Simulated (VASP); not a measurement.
# NaB3H8 (P1) in VASP: notebook

Runs on NaB3H8. Level: PBEsol. Tasks: single point.

All numbers are computed with VASP 6.6.1; they aren't measurements. Logs are shortened: lines on timing, memory, paths and dates and some standing lists are left out, and cuts for length are marked.

### Step 1. The cell of the first run

The typed cell holds 24 atoms: a = 8.151 Å, b = 5.750 Å, c = 4.685 Å, α = 90.00°, β = 90.00°, γ = 90.00°.

### Step 2. Single point, PBEsol

INCAR

```
ALGO     = Normal         # electronic algorithm
EDIFF    = 1E-7           # SCF threshold, eV
ENCUT    = 520            # plane-wave cutoff, eV
GGA      = PS             # functional
ISIF     = 2              # what is computed and relaxed
ISMEAR   = -1             # smearing method
LASPH    = T              # aspherical terms in the spheres
LCHARG   = T              # write CHGCAR
LELF     = T              # ELF
LREAL    = Auto         
LVHAR    = T            
LWAVE    = F              # write WAVECAR
NBANDS   = 42             # bands
NELM     = 100            # most SCF steps
PREC     = Accurate       # precision mode
SIGMA    = 0.05           # smearing width, eV
```

KPOINTS

```
k-points
0
Gamma
  2 2 2
```

POSCAR

```
NaB3H8
1.0
    8.1508370000      0.0000000000      0.0000000000
    0.0000000000      5.7501200000      0.0000000000
    0.0000000000      0.0000000000      4.6848460000
Na B H
2 6 16
Direct
    0.4489232210      0.6114133270      0.4721606644
    0.0159860883      0.3617489722      0.1568247921
    0.3808933978      0.2432992703      0.1280938584
    0.6043551110      0.2870027060      0.1491190959
    0.1252632092      0.7587667736      0.5132505956
    0.9054898288      0.7373063519      0.5696665376
    0.5157629824      1.0258394607      0.2611825447
    0.0215437997     -0.0134779796      0.7112293552
    0.3567241009      0.2674378969      0.8712986510
    0.6763231801      0.3050545032      0.9298704803
    0.1656026246      0.7637058009      0.2682051875
    0.8141617849      0.7999137409      0.3735234840
    0.3200652890      0.3442536851      0.3590085992
    0.6224636807      0.4663380938      0.2756974295
    0.2092791207      0.6722294491      0.6931284401
    0.8874671399      0.5558492692      0.7251892592
    0.3510682400      0.0281211523      0.2140732054
    0.6707900060      0.1748311340      0.3792867471
    0.1703383346      0.9740144554      0.5567525592
    0.8712724840      0.8715992014      0.7731097244
    0.5079478341      0.9742057557      0.5014892699
    0.1075717745     -0.0157388020      0.9740981881
    0.5606908836      0.8572690657      0.1299722552
   -0.0630242023      0.1576314929      0.6088780720
```

Potentials or basis: VASP PAW PBE potentials, release 64 (Na_pv, B, H).

Started as:

```bash
cat potpaw_PBE.64/Na_pv/POTCAR potpaw_PBE.64/B/POTCAR potpaw_PBE.64/H/POTCAR > POTCAR
mpirun -np 1 vasp_std > vasp.out
```

OUTCAR:

```text
EDIFF = 1E-7
   ENCUT = 520
   GGA = PS
   ISIF = 2
   ISMEAR = -1
   LASPH = T
   LREAL = Auto
   NELM = 100
   PREC = Accurate

 ion  position               nearest neighbor table
   1  0.449  0.611  0.472-
   2  0.016  0.362  0.157-
   3  0.381  0.243  0.128-   9 1.23  17 1.32  13 1.32   7 1.78   4 1.84
   4  0.604  0.287  0.149-  10 1.19  14 1.20  18 1.37   7 1.75   3 1.84
   5  0.125  0.759  0.513-  15 1.19  11 1.19  19 1.31   8 1.81   6 1.81
   6  0.905  0.737  0.570-  12 1.24  20 1.26  16 1.28   5 1.81   8 1.84
   7  0.516  0.026  0.261-  21 1.17  23 1.20  17 1.36   4 1.75   3 1.78
   8  0.022  0.987  0.711-  24 1.29  19 1.41  22 1.42  20 1.42   5 1.81   6 1.84
   9  0.357  0.267  0.871-   3 1.23
  10  0.676  0.305  0.930-   4 1.19
  11  0.166  0.764  0.268-   5 1.19
  12  0.814  0.800  0.374-   6 1.24
  13  0.320  0.344  0.359-   3 1.32
  14  0.622  0.466  0.276-   4 1.20
  15  0.209  0.672  0.693-   5 1.19
  16  0.887  0.556  0.725-   6 1.28
  17  0.351  0.028  0.214-   3 1.32   7 1.36
  18  0.671  0.175  0.379-   4 1.37
  19  0.170  0.974  0.557-   5 1.31   8 1.41
  20  0.871  0.872  0.773-   6 1.26   8 1.42
  21  0.508  0.974  0.501-   7 1.17
  22  0.108  0.984  0.974-   8 1.42
  23  0.561  0.857  0.130-   7 1.20
  24  0.937  0.158  0.609-   8 1.29

  LATTYP: Found a simple orthorhombic cell.
 ALAT       =     4.6848460000
 B/A-ratio  =     1.2273871969
 C/A-ratio  =     1.7398302954

  Lattice vectors:

 A1 = (   0.0000000000,   0.0000000000,  -4.6848460000)
 A2 = (   0.0000000000,   5.7501200000,   0.0000000000)
 A3 = (   8.1508370000,   0.0000000000,   0.0000000000)

Analysis of symmetry for initial positions (statically):
=====================================================================
 Subroutine PRICEL returns:
 Original cell was already a primitive cell.

 Routine SETGRP: Setting up the symmetry group for a
 simple orthorhombic supercell.

 Subroutine GETGRP returns: Found  1 space group operations
 (whereof  1 operations were pure point group operations)
 out of a pool of  8 trial point group operations.

The static configuration has the point symmetry C_1 .

Analysis of symmetry for dynamics (positions and initial velocities):
=====================================================================
 Subroutine PRICEL returns:
 Original cell was already a primitive cell.

 Routine SETGRP: Setting up the symmetry group for a
 simple orthorhombic supercell.

 Subroutine GETGRP returns: Found  1 space group operations
 (whereof  1 operations were pure point group operations)
 out of a pool of  8 trial point group operations.

The dynamic configuration has the point symmetry C_1 .

 Subroutine INISYM returns: Found  1 space group operations
 (whereof  1 operations are pure point group operations),
 and found     1 'primitive' translations

----------------------------------------------------------------------------------------

                                     Primitive cell

  volume of cell :     219.5707

  direct lattice vectors                    reciprocal lattice vectors
     8.150837000  0.000000000  0.000000000     0.122686787  0.000000000  0.000000000
     0.000000000  5.750120000  0.000000000     0.000000000  0.173909414  0.000000000
     0.000000000  0.000000000  4.684846000     0.000000000  0.000000000  0.213454188

  length of vectors
     8.150837000  5.750120000  4.684846000     0.122686787  0.173909414  0.213454188

  position of ions in fractional coordinates (direct lattice)
     0.448923221  0.611413327  0.472160664
     0.015986088  0.361748972  0.156824792
     0.380893398  0.243299270  0.128093858
     0.604355111  0.287002706  0.149119096
     0.125263209  0.758766774  0.513250596
     0.905489829  0.737306352  0.569666538
[... 16 lines left out ...]
     0.560690884  0.857269066  0.129972255
     0.936975798  0.157631493  0.608878072

  ion indices of the primitive-cell ions
   primitive index   ion index
                 1           1
                 2           2
                 3           3
                 4           4
                 5           5
                 6           6
[... 16 lines left out ...]
                23          23
                24          24

----------------------------------------------------------------------------------------

 KPOINTS: k-points

Automatic generation of k-mesh.
 Grid dimensions read from file:
 generate k-points for:    2    2    2

 Generating k-lattice:

  Cartesian coordinates                     Fractional coordinates (reciprocal lattice)
     0.061343393  0.000000000  0.000000000     0.500000000  0.000000000  0.000000000
     0.000000000  0.086954707  0.000000000     0.000000000  0.500000000  0.000000000
     0.000000000  0.000000000  0.106727094     0.000000000  0.000000000  0.500000000

  Length of vectors
     0.061343393  0.086954707  0.106727094

  Shift w.r.t. Gamma in fractional coordinates (k-lattice)
     0.000000000  0.000000000  0.000000000

 Subroutine IBZKPT returns following result:
 ===========================================

 Found      8 irreducible k-points:

 Following reciprocal coordinates:
            Coordinates               Weight
  0.000000  0.000000  0.000000      1.000000
  0.500000  0.000000  0.000000      1.000000
  0.000000  0.500000  0.000000      1.000000
  0.500000  0.500000  0.000000      1.000000
  0.000000  0.000000  0.500000      1.000000
  0.500000  0.000000  0.500000      1.000000
  0.000000  0.500000  0.500000      1.000000
  0.500000  0.500000  0.500000      1.000000
   k-points           NKPTS =      8   k-points in BZ     NKDIM =      8   number of bands    NBANDS=     42
   number of dos      NEDOS =    301   number of ions     NIONS =     24
   total plane-waves  NPLWV = 110592
   dimension x,y,z NGX =    64 NGY =   48 NGZ =   36
   dimension x,y,z NGXF=   128 NGYF=   96 NGZF=   72
   ions per type =               2   6  16
   NGX,Y,Z   is equivalent  to a cutoff of  13.05, 13.88, 12.77 a.u.
   NGXF,Y,Z  is equivalent  to a cutoff of  26.11, 27.76, 25.55 a.u.
 SYSTEM =  unknown system
   PREC   = accura    normal or accurate (medium, high low for compatibility)
   ISTART =      0    job   : 0-new  1-cont  2-samecut
   ICHARG =      2    charge: 1-file 2-atom 10-const
   ISPIN  =      1    spin polarized calculation?
   LNONCOLLINEAR =      F non collinear calculations
   LSORBIT =      F    spin-orbit coupling
   LASPH  =      T    aspherical Exc in radial PAW
   ENCUT  =  520.0 eV  38.22 Ry    6.18 a.u.  15.16 10.69  8.71*2*pi/ulx,y,z
   NELM   =    100;   NELMIN=  2; NELMDL= -5     # of ELM steps
   EDIFF  = 0.1E-06   stopping-criterion for ELM
   LREAL  =      T    real-space projection
   EDIFFG = 0.1E-05   stopping-criterion for IOM
   NSW    =      0    number of steps for IOM
   IBRION =     -1    ionic relax: 0-MD 1-quasi-New 2-CG
   NFREE  =      0    steps in history (QN), initial steepest desc. (CG)
   ISIF   =      2    stress and relaxation
   ISYM   =      2    0-nonsym 1-usesym 2-fastsym
   POTIM  = 0.5000    time-step for ionic-motion
   TEBEG  =    0.0;   TEEND  =   0.0 temperature during run
   PSTRESS=    0.0 pullay stress
   NELECT =      48.0000    total number of electrons
   NUPDOWN=      -1.0000    fix difference up-down
   EMIN   =  10.00;   EMAX   =-10.00  energy-range for DOS
   EFERMI =   0.00;   METHOD = LEGACY
   ISMEAR =    -1;   SIGMA  =   0.05  broadening in eV -4-tet -1-fermi 0-gaus
   EFERMI_NEDOS =   21; number of points for ismear=-14 and -15
   IALGO  =     38    algorithm
   IMIX   =      4    mixing-type and parameters
     AMIX     =   0.40;   BMIX     =  1.00
     AMIX_MAG =   1.60;   BMIX_MAG =  1.00
  volume/ion in A,a.u.               =       9.15        61.74
  Fermi-wavevector in a.u.,A,eV,Ry     =   0.986197  1.863642 13.232821  0.972585
  Thomas-Fermi vector in A             =   2.117560
   LORBIT       =      0    0 simple, 1 ext, 2 COOP (PROOUT), +10 PAW based schemes
   GGA     = PS    functional components
   LHFCALC =     F    Hartree Fock is set to
   AEXX    =    0.0000 exact exchange contribution
   IVDW    =     0    specifies the selected vdW correction
   LEPSILON=     F    determine dielectric tensor
   LRPA    =     F    only Hartree local field effects (RPA)
 non-spin polarized calculation
  energy-cutoff  :      520.00
  volume of cell :      219.57
 maximum number of plane-waves:      5955
 NGX is ok and might be reduce to    64
   NGX = 31   NGY = 21   NGZ = 17

 number of electron      48.0000005 magnetization

 Free energy of the ion-electron system (eV)
  ---------------------------------------------------
  ext. energy  EPLUGINS =         0.00000000
  ---------------------------------------------------
  free energy    TOTEN  =       -99.38498368 eV

  energy without entropy =      -99.38498368  energy(sigma->0) =      -99.38498368

 E-fermi :  -0.8782     XC(G=0):  -7.8215

 val. band max:       -2.0547946505   @ k =   0.0000   0.5000   0.5000
 cond. band min:       2.8195133900   @ k =   0.0000   0.0000   0.0000
 fundamental gap:      4.8743080405
 Fermi energy:        -0.8781928373

 k-point     1 :       0.0000    0.0000    0.0000
  band No.  band energies     occupation
      1     -24.4128      2.00000
      2     -24.4041      2.00000
      3     -24.3834      2.00000
      4     -23.9065      2.00000
      5     -23.8951      2.00000
      6     -23.8821      2.00000
[... 28 lines left out ...]
     35       6.4071      0.00000
     36       6.4724      0.00000

 k-point     2 :       0.5000    0.0000    0.0000
  band No.  band energies     occupation
      1     -24.4128      2.00000
      2     -24.4040      2.00000
      3     -24.3834      2.00000
      4     -23.9065      2.00000
      5     -23.8951      2.00000
      6     -23.8821      2.00000
[... 28 lines left out ...]
     35       6.5126      0.00000
     36       6.6986      0.00000
[... 193 lines left out ...]
     35       6.2797      0.00000
     36       6.8221      0.00000

 k-point     8 :       0.5000    0.5000    0.5000
  band No.  band energies     occupation
      1     -24.4138      2.00000
      2     -24.4041      2.00000
      3     -24.3838      2.00000
      4     -23.9077      2.00000
      5     -23.8952      2.00000
      6     -23.8824      2.00000
[... 28 lines left out ...]
     35       6.4527      0.00000
     36       6.7070      0.00000
 [bands above 36 left out]

------------------------ aborting loop because EDIFF is reached ----------------------------------------

  FORCE on cell =-STRESS in cart. coord.  units (eV):
  Direction    XX          YY          ZZ          XY          YZ          ZX
  --------------------------------------------------------------------------------------
  -------------------------------------------------------------------------------------
  Total       -2.6909542      0.3677642     -4.8654158      1.0552655      1.7193498     -4.0044079
  in kB      -19.6355218      2.6835249    -35.5022685      7.7001269     12.5458584    -29.2196126
  external PRESSURE =     -17.4847551 kB  Pullay stress =       0.0000000 kB

 VOLUME and BASIS-vectors are now :
 -----------------------------------------------------------------------------
  energy-cutoff  :      520.00
  volume of cell :      219.57
      direct lattice vectors                 reciprocal lattice vectors
     8.150837000  0.000000000  0.000000000     0.122686787  0.000000000  0.000000000
     0.000000000  5.750120000  0.000000000     0.000000000  0.173909414  0.000000000
     0.000000000  0.000000000  4.684846000     0.000000000  0.000000000  0.213454188

 POSITION                                       TOTAL-FORCE (eV/Angst)
 -----------------------------------------------------------------------------------
      3.65910      3.51570      2.21200        -0.086327      0.581559      0.631212
      0.13030      2.08010      0.73470        -0.096415      0.040484     -0.025005
      3.10460      1.39900      0.60010         0.983074     -0.052592      1.572474
      4.92600      1.65030      0.69860        -0.089498     -0.171038      1.295784
      1.02100      4.36300      2.40450        -1.065985      1.043649      0.530927
      7.38050      4.23960      2.66880         1.060270     -0.645834      0.686964
[... 16 lines left out ...]
      4.57010      4.92940      0.60890         0.123691      0.082548     -0.510546
      7.63714      0.90640      2.85250         1.334933     -0.441529      0.575761
 -----------------------------------------------------------------------------------
    total drift:                                0.000873      0.000484     -0.002919

  FREE ENERGIE OF THE ION-ELECTRON SYSTEM (eV)
  ---------------------------------------------------
  free  energy   TOTEN  =       -99.3849836752 eV

  energy  without entropy=      -99.3849836752  energy(sigma->0) =      -99.38498368
```

Run time: 2.5 min. Hardware: 1 thread of Oxide Virtual Turin-like, shared host; peak memory 0.29 GiB.

What came out:

| Property | Result |
| --- | --- |
| Free energy | -99.3850 eV |
| Pressure | -1.7 GPa |
| Largest force | 2.716 eV/Å |
| Band gap on the k mesh | 4.87 eV (least direct gap 5.12 eV) |

Forces in eV/Å, atoms in the order of the input:
```
Na  -0.086  0.582  0.631
Na  -0.096  0.040 -0.025
B    0.983 -0.053  1.572
B   -0.089 -0.171  1.296
B   -1.066  1.044  0.531
B    1.060 -0.646  0.687
B    0.655  0.338 -0.489
B    0.140  0.009  0.790
H   -0.542  0.058  0.582
H    0.402 -0.444 -0.475
H    0.093 -0.335 -0.526
H    0.273 -0.528  0.403
H   -0.323 -0.856 -1.942
H    0.293  0.053 -0.003
H    0.357 -0.688  0.179
H   -0.162  0.693 -0.970
H   -0.445  0.459 -0.616
H   -0.384  0.076 -1.596
H   -0.108  0.139 -0.073
H   -0.242  0.201  0.531
H   -0.341 -0.001  1.416
H   -1.831  0.391 -1.968
H    0.124  0.083 -0.511
H    1.335 -0.442  0.576
```

Levels at points of the mesh, in eV from the valence-band top:
```csv
k point,band 21,band 22,band 23,band 24,band 25,band 26,band 27,band 28
"(0.00, 0.00, 0.00)",-1.15,-0.89,-0.40,-0.24,4.87,5.53,5.93,6.23
"(0.50, 0.00, 0.00)",-1.07,-0.92,-0.48,-0.30,5.13,5.37,5.78,6.23
"(0.00, 0.50, 0.00)",-0.75,-0.69,-0.46,-0.32,5.16,5.42,5.65,5.89
"(0.50, 0.50, 0.00)",-0.82,-0.61,-0.44,-0.18,5.07,5.38,5.55,5.93
"(0.00, 0.00, 0.50)",-1.13,-0.98,-0.58,-0.18,5.26,5.60,5.90,6.15
"(0.50, 0.00, 0.50)",-1.12,-0.94,-0.55,-0.18,5.25,5.52,5.68,6.20
"(0.00, 0.50, 0.50)",-1.00,-0.79,-0.47,0.00,5.14,5.96,6.19,6.29
"(0.50, 0.50, 0.50)",-0.94,-0.70,-0.51,-0.22,5.08,5.72,6.21,6.48
```

Caveat: the k points lie up to 0.67 Å⁻¹ apart; the atoms stand as in a frame of molecular dynamics; the PAW data sets were made with another functional, which shifts forces and pressure a little. A k mesh can miss the band edges.

### Step 3. Single point, PBEsol

INCAR

```
ALGO = Normal ; EDIFF = 1E-6
ENCUT = 520 ; GGA = PS
ISIF = 2 ; ISMEAR = -1
LASPH = True ; LCHARG = False
LREAL = Auto ; LWAVE = False
NBANDS = 42 ; NELM = 80
PREC = Accurate ; SIGMA = 0.05
```

KPOINTS is that of step 2.

POSCAR

```
NaB3H8
1.0
    8.1508370000      0.0000000000      0.0000000000
    0.0000000000      5.7501200000      0.0000000000
    0.0000000000      0.0000000000      4.6848460000
Na B H
2 6 16
Direct
    0.4399670856      0.6014830995      0.4433656944
    0.0518351674      0.3916787824      0.0953926767
    0.4113933330      0.2351429188      0.1151158437
    0.6267086435      0.2611075943      0.1508053840
    0.0816480565      0.7904878507      0.5755578732
    0.8965704994      0.7366454961      0.7321692111
    0.5290622301      0.9866924516      0.2501042724
   -0.0353092572      0.0170431226      0.6981232681
    0.3701460353      0.2420297316      0.8647456074
    0.6878434693      0.2570902868      0.9127727998
    0.1082833579      0.7880879008      0.3107466073
    0.8245165497      0.6078829659      0.5667635606
    0.2757876277      0.3048284210      0.2309574317
    0.6884078285      0.4058523996      0.3114510061
    0.1104303767      0.5573448902      0.6324434144
    0.8917366401      0.7077591424      1.0029571943
    0.3523932573      0.0405904572      0.2009244274
    0.6885673214      0.0801026761      0.2970001575
    0.2193762432      0.8659819273      0.6786775915
    0.8225780984      0.9361891578      0.6496051311
    0.5202287814      0.9338761626      0.4935060832
    0.0214211129      0.1002413863      0.9403083901
    0.5511213143      0.8552517165      0.0484541007
   -0.0539208427      0.1821005475      0.5201878568
```

Potentials or basis: VASP PAW PBE potentials, release 64 (Na_pv, B, H).

Started as:

```bash
cat potpaw_PBE.64/Na_pv/POTCAR potpaw_PBE.64/B/POTCAR potpaw_PBE.64/H/POTCAR > POTCAR
mpirun -np 1 vasp_std > vasp.out
```

Wall time 3.3 min (1 thread of Oxide Virtual Turin-like, shared host); peak memory 0.3 GiB.

The run converged. Its results:

| Quantity | Value |
| --- | --- |
| Free energy | -99.0806 eV |
| Pressure | -1.7 GPa |
| Largest force | 5.217 eV/Å |
| Band gap on the k mesh | 4.68 eV (least direct gap 4.74 eV) |

Forces in eV/Å, atoms in the order of the input:
```
Na  -0.180 -0.463  0.275
Na  -0.419  0.849  0.222
B   -1.388 -0.306 -0.237
B    0.031 -0.079  0.294
B    4.546 -2.312 -1.101
B   -0.811 -0.042  0.893
B    0.044  1.448 -1.499
B    0.890  1.950  0.859
H    0.240 -0.310 -0.110
H   -0.026  0.029  0.293
H   -0.537  0.058  0.336
H   -0.125  0.292  0.369
H    1.760  0.458  0.654
H   -0.306 -0.135 -0.010
H   -0.519  1.853 -0.034
H   -0.114 -0.044 -1.295
H    0.499 -0.409 -0.186
H   -0.447  0.449 -0.560
H   -1.004 -0.217 -0.143
H   -1.131 -0.030  0.888
H   -0.184 -0.174  0.645
H   -1.149 -1.465 -1.540
H   -0.008 -0.394  0.580
H    0.337 -1.006  0.406
```

Stress tensor (GPa, compression positive):
```
-1.01  0.74 -1.70
 0.74 -1.22  1.14
-1.70  1.14 -2.87
```

Levels at points of the mesh, in eV from the valence-band top:
```csv
k point,band 22,band 23,band 24,band 25,band 26,band 27
"(0.00, 0.00, 0.00)",-0.68,-0.39,-0.07,4.68,5.46,5.66
"(0.50, 0.00, 0.00)",-0.61,-0.34,-0.13,4.68,5.38,5.44
"(0.00, 0.50, 0.00)",-0.58,-0.31,-0.12,4.68,5.39,5.56
"(0.50, 0.50, 0.00)",-0.56,-0.38,0.00,4.74,5.32,5.56
"(0.00, 0.00, 0.50)",-0.73,-0.45,-0.44,4.75,5.05,5.77
"(0.50, 0.00, 0.50)",-0.74,-0.70,-0.14,4.88,5.21,5.58
"(0.00, 0.50, 0.50)",-0.54,-0.40,-0.09,5.02,5.86,6.31
"(0.50, 0.50, 0.50)",-0.73,-0.66,-0.14,5.16,5.83,6.19
```

Caveat: the k points lie up to 0.67 Å⁻¹ apart; the atoms stand as in a frame of molecular dynamics; the PAW data sets were made with another functional, which shifts forces and pressure a little. A k mesh can miss the band edges.
